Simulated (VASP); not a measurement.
# MoN2 (P4/mbm) in VASP: reference runs, part 2 of 2

VASP 6.6.1. The steps go on from the part before.

## Step 9: Single point, PBEsol (atoms moved at random, drawn with an rms of 0.05 Å)

Input file INCAR:

```
PREC     = Accurate       # precision mode
ENCUT    = 520            # plane-wave cutoff, eV
EDIFF    = 1E-7           # SCF threshold, eV
ISMEAR   = -1             # smearing method
SIGMA    = 0.05           # smearing width, eV
LREAL    = F              # projectors in reciprocal space
LASPH    = T              # aspherical terms in the spheres
NELM     = 60             # most SCF steps
ALGO     = Normal         # electronic algorithm
ISIF     = 2              # what is computed and relaxed
LWAVE    = F              # write WAVECAR
LCHARG   = F              # write CHGCAR
GGA      = PS             # functional
NBANDS   = 33             # bands
KPAR     = 2
```

Input file KPOINTS:

```
Automatic mesh
0
Gamma
  6 6 10
```

Input file POSCAR:

```
MoN2
1.0
    4.3480530000      0.0000000000      0.0000000000
    0.0000000000      4.3480530000      0.0000000000
    0.0000000000      0.0000000000      2.7674600000
Mo N
2 4
Direct
    0.0054570000      0.0144110000     -0.0105480000
    0.5038170000      0.5032590000     -0.0019910000
    0.6157790000      0.8857110000      0.4952830000
    0.3834860000      0.1159040000      0.4976280000
    0.1069550000      0.6130240000      0.5085940000
    0.8778680000      0.3894000000      0.4879290000
```

Potentials or basis: VASP PAW PBE potentials, release 64 (Mo_sv, N).

Started as:

```bash
cat potpaw_PBE.64/Mo_sv/POTCAR potpaw_PBE.64/N/POTCAR > POTCAR
mpirun -np 2 vasp_std > vasp.out
```

OUTCAR:

```text
PREC = Accurate
   ENCUT = 520
   EDIFF = 1E-7
   ISMEAR = -1
   LREAL = F
   LASPH = T
   NELM = 60
   ISIF = 2
   GGA = PS

 ion  position               nearest neighbor table
   1  0.005  0.014  0.989-   4 2.18   6 2.21   4 2.21   6 2.21   5 2.24   3 2.25   3 2.27   5 2.30
                             2 3.04   2 3.05   2 3.10   2 3.11
   2  0.504  0.503  0.998-   6 2.17   6 2.21   3 2.21   3 2.22   4 2.24   4 2.24   5 2.24   5 2.28
                             1 3.04   1 3.05   1 3.10   1 3.11
   3  0.616  0.886  0.495-   4 1.42   2 2.21   2 2.22   1 2.25   1 2.27
   4  0.383  0.116  0.498-   3 1.42   1 2.18   1 2.21   2 2.24   2 2.24
   5  0.107  0.613  0.509-   6 1.39   1 2.24   2 2.24   2 2.28   1 2.30
   6  0.878  0.389  0.488-   5 1.39   2 2.17   1 2.21   2 2.21   1 2.21

  LATTYP: Found a simple tetragonal cell.
 ALAT       =     4.3480530000
 C/A-ratio  =     0.6364825820

  Lattice vectors:

 A1 = (   4.3480530000,   0.0000000000,   0.0000000000)
 A2 = (   0.0000000000,   4.3480530000,   0.0000000000)
 A3 = (   0.0000000000,   0.0000000000,   2.7674600000)

Analysis of symmetry for initial positions (statically):
[... 186 lines left out ...]
 Fermi energy:        11.9439375814

 k-point     1 :       0.0000    0.0000    0.0000
  band No.  band energies     occupation
      1     -50.0404      2.00000
      2     -49.9797      2.00000
      3     -24.2528      2.00000
      4     -24.2481      2.00000
      5     -23.9136      2.00000
      6     -23.9108      2.00000
[... 853 lines left out ...]
     32      17.4490      0.00000
     33      19.1398      0.00000

 [... further k-points ...]

------------------------ aborting loop because EDIFF is reached ----------------------------------------

  FORCE on cell =-STRESS in cart. coord.  units (eV):
  Direction    XX          YY          ZZ          XY          YZ          ZX
  --------------------------------------------------------------------------------------
  -------------------------------------------------------------------------------------
  Total       -4.7739416     -4.6115852     -4.6670301      0.0937462     -0.1162443     -0.0670059
  in kB     -146.1896670   -141.2179185   -142.9157770      2.8707346     -3.5596816     -2.0518837
  external PRESSURE =    -143.4411208 kB  Pullay stress =       0.0000000 kB

 VOLUME and BASIS-vectors are now :
 -----------------------------------------------------------------------------
  energy-cutoff  :      520.00
  volume of cell :       52.32
      direct lattice vectors                 reciprocal lattice vectors
     4.348053000  0.000000000  0.000000000     0.229987997  0.000000000  0.000000000
     0.000000000  4.348053000  0.000000000     0.000000000  0.229987997  0.000000000
     0.000000000  0.000000000  2.767460000     0.000000000  0.000000000  0.361342169

 POSITION                                       TOTAL-FORCE (eV/Angst)
 -----------------------------------------------------------------------------------
      0.02373      0.06266      2.73827        -0.458387     -1.142270      0.064438
      2.19062      2.18820      2.76195        -0.982621     -0.062722     -0.045551
      2.67744      3.85112      1.37068        -0.796553      0.772619      0.060972
      1.66742      0.50396      1.37717         0.758713     -0.591764     -0.091487
      0.46505      2.66546      1.40751         0.375570      0.413633     -0.480216
      3.81702      1.69313      1.35032         1.103278      0.610505      0.491845
 -----------------------------------------------------------------------------------
    total drift:                                0.000312      0.000154     -0.000056

  FREE ENERGIE OF THE ION-ELECTRON SYSTEM (eV)
  ---------------------------------------------------
  free  energy   TOTEN  =       -58.5742485595 eV

  energy  without entropy=      -58.5536629564  energy(sigma->0) =      -58.56395576
```

Run time: 88 s. Hardware: 2 MPI ranks of Intel Xeon Platinum 8488C (Sapphire Rapids), shared host; peak memory 0.34 GiB.

What came out:

- Free energy: -58.5742 eV
- Pressure: -14.3 GPa
- Largest force: 1.353 eV/Å
- Band gap on the k mesh: none (metal or under the smearing width)

Forces in eV/Å, atoms in the order of the input:
```
Mo  -0.458 -1.142  0.064
Mo  -0.983 -0.063 -0.046
N   -0.797  0.773  0.061
N    0.759 -0.592 -0.091
N    0.376  0.414 -0.480
N    1.103  0.611  0.492
```

Stress tensor (GPa, compression positive):
```
-14.62   0.29  -0.21
  0.29 -14.12  -0.36
 -0.21  -0.36 -14.29
```

Caveat: the PAW data sets were made with another functional, which shifts forces and pressure a little.

## Step 10: Equation of state, PBEsol

Potentials or basis: VASP PAW PBE potentials, release 64 (Mo_sv, N).

This step only gathers the single runs of the series.

What came out:

```
Equilibrium volume                        : 8.40 Å³/atom
Bulk modulus at fixed shape and positions : 382 GPa
Pressure derivative of the bulk modulus   : 4.5
```

Energy against volume, from the lowest point:
```tsv
volume (Å³/atom)	energy (meV/atom)
8.197	5.78
8.371	0.00
8.546	3.00
8.720	13.83
8.894	31.69
9.069	55.77
9.243	85.42
```

Caveat: the cell was scaled at fixed shape and fractional positions, which overstates the stiffness of a crystal with free parameters, most of all of layers and chains; the PAW data sets were made with another functional, which shifts forces and pressure a little.

## Step 11: Summary

```tsv
task	cell	gap on the mesh (eV)	pressure (GPa)	largest force (eV/Å)
single point	as given	none	-13.5	0.16
single point	atoms moved at random, drawn with an rms of 0.05 Å	none	-14.3	1.35
equation of state	as given	-	-	-
```

Alike in all rows: level PBEsol; potentials or basis VASP PAW PBE potentials, release 64 (Mo_sv, N); no spin polarisation; k mesh 6 × 6 × 10; cutoff (eV) 520; smearing fermi-dirac 0.05 eV.

Caveats: the PAW data sets were made with another functional, which shifts forces and pressure a little; the cell was scaled at fixed shape and fractional positions, which overstates the stiffness of a crystal with free parameters, most of all of layers and chains (some runs).

Absolute energies hang on the potentials; compare differences alone.
